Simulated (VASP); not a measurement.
# SnF4 (I4mm) in VASP: further runs

Runs on SnF4. Level: r2SCAN. Tasks: single point.

Everything below comes from runs of VASP 6.6.1. Logs are shortened: lines on timing, memory, paths and dates and some standing lists are left out, and cuts for length are marked.

### Step 1. The cell of the first run

Symmetry: I4mm, No. 107, tetragonal system. Conventional cell: a = 4.050 Å, b = 4.050 Å, c = 7.930 Å, α = 90.00°, β = 90.00°, γ = 90.00°. Within 1.8 Å of Sn (site symmetry 4mm) lie 1 F at 1.38 Å. F (site symmetry 4mm) has 1 Sn at 2.38 Å and 12 F at 2.76 to 2.91 Å within 3.1 Å. Within 1.8 Å of F (site symmetry 4mm) lie 1 Sn at 1.38 Å. F (site symmetry 2mm) has 2 Sn at 2.09 Å and 12 F at 2.76 to 2.91 Å within 3.0 Å.

### Step 2. Single point, r2SCAN

File POSCAR:

```
SnF4
1.0
   -2.0250000000      2.0250000000      3.9650000000
    2.0250000000     -2.0250000000      3.9650000000
    2.0250000000      2.0250000000     -3.9650000000
Sn F
1 4
Direct
   -0.0630517024     -0.0630517024      0.0000000000
    0.2370000000      0.2370000000      0.0000000000
    0.7630000000      0.7630000000      0.0000000000
    0.5000000000      0.0000000000      0.5000000000
    0.0000000000      0.5000000000      0.5000000000
```

File INCAR.step1:

```
ALGO = Normal
EDIFF = 1E-4
ENCUT = 520
GGA = PE
ISMEAR = 0
LASPH = T
LCHARG = F
LREAL = F
LWAVE = T
NBANDS = 29
NELM = 100
PREC = Accurate
SIGMA = 0.05
```

File INCAR.step2:

```
ALGO = Normal
EDIFF = 1E-6
ENCUT = 520
ISIF = 2
ISMEAR = 0
ISTART = 1
LASPH = T
LCHARG = T
LELF = T
LMIXTAU = T
LREAL = F
LVHAR = T
LWAVE = F
METAGGA = R2SCAN
NBANDS = 29
NELM = 100
PREC = Accurate
SIGMA = 0.05
```

File KPOINTS:

```
k-points
0
Gamma
  8 8 8
```

Potentials or basis: VASP PAW PBE potentials, release 64 (Sn_d, F).

Launch:

```sh
> cat potpaw_PBE.64/Sn_d/POTCAR potpaw_PBE.64/F/POTCAR > POTCAR
> cp INCAR.step1 INCAR
> mpirun -np 1 vasp_std > vasp.out
> cp INCAR.step2 INCAR
> mpirun -np 1 vasp_std > vasp.out
```

OUTCAR:

```text
EDIFF = 1E-6
   ENCUT = 520
   ISIF = 2
   ISMEAR = 0
   ISTART = 1
   LASPH = T
   LREAL = F
   METAGGA = R2SCAN
   NELM = 100
   PREC = Accurate

 ion  position               nearest neighbor table
   1  0.937  0.937  0.000-   3 1.38   4 2.09   5 2.09   5 2.09   4 2.09   2 2.38
   2  0.237  0.237  0.000-   1 2.38
   3  0.763  0.763  0.000-   1 1.38
   4  0.500  0.000  0.500-   1 2.09   1 2.09
   5  0.000  0.500  0.500-   1 2.09   1 2.09

 -----------------------------------------------------------------------------
|                                                                             |
|           W    W    AA    RRRRR   N    N  II  N    N   GGGG   !!!           |
|           W    W   A  A   R    R  NN   N  II  NN   N  G    G  !!!           |
|           W    W  A    A  R    R  N N  N  II  N N  N  G       !!!           |
|           W WW W  AAAAAA  RRRRR   N  N N  II  N  N N  G  GGG   !            |
|           WW  WW  A    A  R   R   N   NN  II  N   NN  G    G                |
|           W    W  A    A  R    R  N    N  II  N    N   GGGG   !!!           |
|                                                                             |
|     The distance between some ions is very small. Please check the          |
|     nearest-neighbor list in the OUTCAR file.                               |
|     I HOPE YOU KNOW WHAT YOU ARE DOING!                                     |
|                                                                             |
 -----------------------------------------------------------------------------

  LATTYP: Found a body centered tetragonal cell.
 ALAT       =     4.0500000000
 C/A-ratio  =     1.9580246914

  Lattice vectors:

 A1 = (  -2.0250000000,   2.0250000000,   3.9650000000)
 A2 = (   2.0250000000,  -2.0250000000,   3.9650000000)
 A3 = (   2.0250000000,   2.0250000000,  -3.9650000000)

Analysis of symmetry for initial positions (statically):
=====================================================================
 Subroutine PRICEL returns:
 Original cell was already a primitive cell.

 Routine SETGRP: Setting up the symmetry group for a
 body centered tetragonal supercell.

 Subroutine GETGRP returns: Found  8 space group operations
 (whereof  8 operations were pure point group operations)
 out of a pool of 16 trial point group operations.

The static configuration has the point symmetry C_4v.

Analysis of symmetry for dynamics (positions and initial velocities):
=====================================================================
 Subroutine PRICEL returns:
 Original cell was already a primitive cell.

[... 106 lines left out ...]
   ICHARG =      0    charge: 1-file 2-atom 10-const
   ISPIN  =      1    spin polarized calculation?
   LNONCOLLINEAR =      F non collinear calculations
   LSORBIT =      F    spin-orbit coupling
   LASPH  =      T    aspherical Exc in radial PAW
   ENCUT  =  520.0 eV  38.22 Ry    6.18 a.u.   9.09  9.09  9.09*2*pi/ulx,y,z
   NELM   =    100;   NELMIN=  2; NELMDL=  0     # of ELM steps
   EDIFF  = 0.1E-05   stopping-criterion for ELM
   LREAL  =      F    real-space projection
[... 7 lines left out ...]
   TEBEG  =    0.0;   TEEND  =   0.0 temperature during run
   PSTRESS=    0.0 pullay stress
   NELECT =      42.0000    total number of electrons
   NUPDOWN=      -1.0000    fix difference up-down
   EMIN   =  10.00;   EMAX   =-10.00  energy-range for DOS
   EFERMI =   0.00;   METHOD = LEGACY
   ISMEAR =     0;   SIGMA  =   0.05  broadening in eV -4-tet -1-fermi 0-gaus
   EFERMI_NEDOS =   21; number of points for ismear=-14 and -15
   IALGO  =     38    algorithm
   IMIX   =      4    mixing-type and parameters
     AMIX     =   0.40;   BMIX     =  1.00
     AMIX_MAG =   1.60;   BMIX_MAG =  1.00
  volume/ion in A,a.u.               =      13.01        87.78
  Fermi-wavevector in a.u.,A,eV,Ry     =   1.415056  2.674067 27.244067  2.002382
  Thomas-Fermi vector in A             =   2.536534
   LORBIT       =      0    0 simple, 1 ext, 2 COOP (PROOUT), +10 PAW based schemes
   METAGGA = R2SCAN    functional components
   LHFCALC =     F    Hartree Fock is set to
   AEXX    =    0.0000 exact exchange contribution
   IVDW    =     0    specifies the selected vdW correction
   LEPSILON=     F    determine dielectric tensor
   LRPA    =     F    only Hartree local field effects (RPA)
 non-spin polarized calculation
 Gauss-broadening in eV      SIGMA  =   0.05
  energy-cutoff  :      520.00
  volume of cell :       65.04
 maximum number of plane-waves:      1784
   NGX = 19   NGY = 19   NGZ = 19

 number of electron      42.0000036 magnetization

 Free energy of the ion-electron system (eV)
  ---------------------------------------------------
  ext. energy  EPLUGINS =         0.00000000
  ---------------------------------------------------
  free energy    TOTEN  =       -41.19834884 eV

  energy without entropy =      -41.19834884  energy(sigma->0) =      -41.19834884

 E-fermi :   0.7524     XC(G=0): -10.3048

 val. band max:        0.4650178366   @ k =   0.5000   0.5000   0.0000
 cond. band min:       3.3643375945   @ k =   0.0000   0.0000   0.0000
 fundamental gap:      2.8993197579
 Fermi energy:         0.7524262970

 k-point     1 :       0.0000    0.0000    0.0000
  band No.  band energies     occupation
      1     -29.5621      2.00000
      2     -23.3250      2.00000
      3     -23.2977      2.00000
      4     -20.7130      2.00000
      5     -20.7129      2.00000
      6     -20.1737      2.00000
[... 757 lines left out ...]
     28      16.4904      0.00000
     29      17.2170      0.00000

 [... further k-points ...]
[... 5 lines left out ...]
  --------------------------------------------------------------------------------------
  -------------------------------------------------------------------------------------
  Total       -2.1284702     -2.1284702     51.0709649      0.0000000     -0.0000000      0.0000000
  in kB      -52.4354411    -52.4354411   1258.1470610      0.0000000     -0.0000000      0.0000000
  external PRESSURE =     384.4253930 kB  Pullay stress =       0.0000000 kB

 VOLUME and BASIS-vectors are now :
 -----------------------------------------------------------------------------
  energy-cutoff  :      520.00
  volume of cell :       65.04
      direct lattice vectors                 reciprocal lattice vectors
    -2.025000000  2.025000000  3.965000000     0.000000000  0.246913580  0.126103405
     2.025000000 -2.025000000  3.965000000     0.246913580  0.000000000  0.126103405
     2.025000000  2.025000000 -3.965000000     0.246913580  0.246913580  0.000000000

 POSITION                                       TOTAL-FORCE (eV/Angst)
 -----------------------------------------------------------------------------------
      0.00000      0.00000      7.43000         0.000000      0.000000     45.019002
      0.00000      0.00000      1.87941        -0.000000     -0.000000     -2.153958
      0.00000      0.00000      6.05059         0.000000      0.000000    -42.061183
      0.00000      2.02500      0.00000        -0.000000     -0.000000     -0.401931
      2.02500      0.00000      0.00000        -0.000000     -0.000000     -0.401931
 -----------------------------------------------------------------------------------
    total drift:                                0.000015      0.000015      0.001516

  FREE ENERGIE OF THE ION-ELECTRON SYSTEM (eV)
  ---------------------------------------------------
  free  energy   TOTEN  =       -41.1983488361 eV

  energy  without entropy=      -41.1983488361  energy(sigma->0) =      -41.19834884
```

OUTCAR.step1:

```text
EDIFF = 1E-4
   ENCUT = 520
   GGA = PE
   ISMEAR = 0
[... 1016 lines left out ...]
      0.00000      0.00000      1.87941         0.000000      0.000000     -1.997385
      0.00000      0.00000      6.05059        -0.000000     -0.000000    -41.958487
      0.00000      2.02500      0.00000         0.000000      0.000000     -0.215387
      2.02500      0.00000      0.00000         0.000000      0.000000     -0.215387
 -----------------------------------------------------------------------------------
    total drift:                                0.000007      0.000007     -0.018987

  FREE ENERGIE OF THE ION-ELECTRON SYSTEM (eV)
  ---------------------------------------------------
  free  energy   TOTEN  =       -13.9844358753 eV

  energy  without entropy=      -13.9844358753  energy(sigma->0) =      -13.98443588
```

OSZICAR.step1:

```text
N       E                     dE             d eps       ncg     rms          rms(c)
DAV:   1     0.506301180735E+03    0.50630E+03   -0.21792E+04  3639   0.197E+03
DAV:   2     0.364538666318E+02   -0.46985E+03   -0.44687E+03  3940   0.563E+02
DAV:   3    -0.168047813451E+02   -0.53259E+02   -0.52890E+02  3832   0.169E+02
DAV:   4    -0.184307644405E+02   -0.16260E+01   -0.16243E+01  3991   0.323E+01
DAV:   5    -0.184655080647E+02   -0.34744E-01   -0.34742E-01  3944   0.475E+00    0.153E+01
DAV:   6    -0.142285333176E+02    0.42370E+01   -0.11115E+01  4814   0.514E+01    0.726E+00
DAV:   7    -0.140833996999E+02    0.14513E+00   -0.16227E+00  4354   0.102E+01    0.312E+00
DAV:   8    -0.140005259534E+02    0.82874E-01   -0.15180E-01  4488   0.404E+00    0.133E+00
DAV:   9    -0.139841395252E+02    0.16386E-01   -0.36193E-02  4853   0.243E+00    0.277E-01
DAV:  10    -0.139840749662E+02    0.64559E-04   -0.68419E-03  4839   0.993E-01    0.154E-01
DAV:  11    -0.139844314013E+02   -0.35644E-03   -0.15983E-03  4350   0.295E-01    0.937E-02
DAV:  12    -0.139844358753E+02   -0.44740E-05   -0.14965E-04  3144   0.170E-01
   1 F= -.13984436E+02 E0= -.13984436E+02  d E =-.582512E-17
```

It took 3.2 min on 1 thread of Intel Xeon 6975P-C (Granite Rapids), shared host; peak memory 0.27 GiB.

Results:

```yaml
Free_energy: -41.1983 eV
Pressure: 38.4 GPa
Largest_force: 45.019 eV/Å
Band_gap_on_the_k_mesh: 2.90 eV (least direct gap 3.03 eV)
```

Forces on the atoms (eV/Å):
```
Sn    0.000   0.000  45.019
F     0.000   0.000  -2.154
F     0.000   0.000 -42.061
F     0.000   0.000  -0.402
F     0.000   0.000  -0.402
```

Stress tensor (GPa, compression positive):
```
 -5.24   0.00   0.00
  0.00  -5.24   0.00
  0.00   0.00 125.81
```

Caveat: the cell differs from its parent crystal (all Sn atoms moved -0.500 Å, as atom 1 towards its neighbour atom 2 (F) at 1.879 Å); the stress differs along the axes, from -5 to 126 GPa; the PAW data sets were made with another functional, which shifts forces and pressure a little; spin-orbit coupling is left out, which moves the levels of the heavy elements. A k mesh can miss the band edges.

### Step 3. Single point, r2SCAN

Edit POSCAR of step 2 so:

```diff
@@ -8,3 +8,3 @@
 Direct
-   -0.0630517024     -0.0630517024      0.0000000000
+    0.0472887768      0.0472887768      0.0000000000
     0.2370000000      0.2370000000      0.0000000000
```

File INCAR.step1:

```
PREC = Accurate ; ENCUT = 520
ISMEAR = 0 ; SIGMA = 0.05
LREAL = False ; LASPH = True
NELM = 100 ; NBANDS = 29
GGA = PE ; ALGO = Normal
EDIFF = 1E-4 ; LWAVE = True
LCHARG = False
```

File INCAR.step2:

```
PREC = Accurate ; ENCUT = 520
EDIFF = 1E-6 ; ISMEAR = 0
SIGMA = 0.05 ; LREAL = False
LASPH = True ; NELM = 100
ALGO = Normal ; ISIF = 2
LWAVE = False ; LCHARG = False
METAGGA = R2SCAN ; LMIXTAU = True
NBANDS = 29 ; ISTART = 1
```

File KPOINTS:

```
regular mesh
0
Gamma
  8 8 8
```

Potentials or basis: VASP PAW PBE potentials, release 64 (Sn_d, F).

Launch:

```sh
> cat potpaw_PBE.64/Sn_d/POTCAR potpaw_PBE.64/F/POTCAR > POTCAR
> cp INCAR.step1 INCAR
> mpirun -np 1 vasp_std > vasp.out
> cp INCAR.step2 INCAR
> mpirun -np 1 vasp_std > vasp.out
```

Wall time 3.2 min (1 thread of Intel Xeon 6975P-C (Granite Rapids), shared host); peak memory 0.27 GiB.

It converged, with:

| Property | Result |
| --- | --- |
| Free energy | -45.6578 eV |
| Pressure | 23.7 GPa |
| Largest force | 27.599 eV/Å |
| Band gap on the k mesh | 3.29 eV (least direct gap 3.41 eV) |

Forces in eV/Å, atoms in the order of the input:
```
Sn    0.000   0.000 -27.599
F     0.000   0.000  24.681
F     0.000   0.000   2.473
F     0.000   0.000   0.222
F     0.000   0.000   0.222
```

Stress tensor (GPa, compression positive):
```
-1.99  0.00  0.00
 0.00 -1.99  0.00
 0.00  0.00 74.95
```

Levels at points of the mesh, in eV from the valence-band top:
```csv
k point,band 18,band 19,band 20,band 21,band 22,band 23,band 24,band 25
"(0.00, 0.00, 0.00)",-2.67,-1.34,-0.12,-0.12,3.29,10.99,12.98,12.98
"(0.50, 0.00, 0.00)",-2.53,-0.97,-0.20,-0.16,5.92,9.68,12.24,12.62
"(0.50, 0.50, 0.00)",-2.05,-0.77,-0.16,0.00,7.68,9.26,9.77,12.05
"(0.50, 0.50, 0.50)",-2.57,-1.90,-0.03,-0.03,4.45,10.40,12.85,13.26
```

Caveat: the cell differs from its parent crystal (all Sn atoms moved +0.375 Å, as atom 1 towards its neighbour atom 2 (F) at 1.879 Å); the stress differs along the axes, from -2 to 75 GPa; the PAW data sets were made with another functional, which shifts forces and pressure a little; spin-orbit coupling is left out, which moves the levels of the heavy elements. A k mesh can miss the band edges.
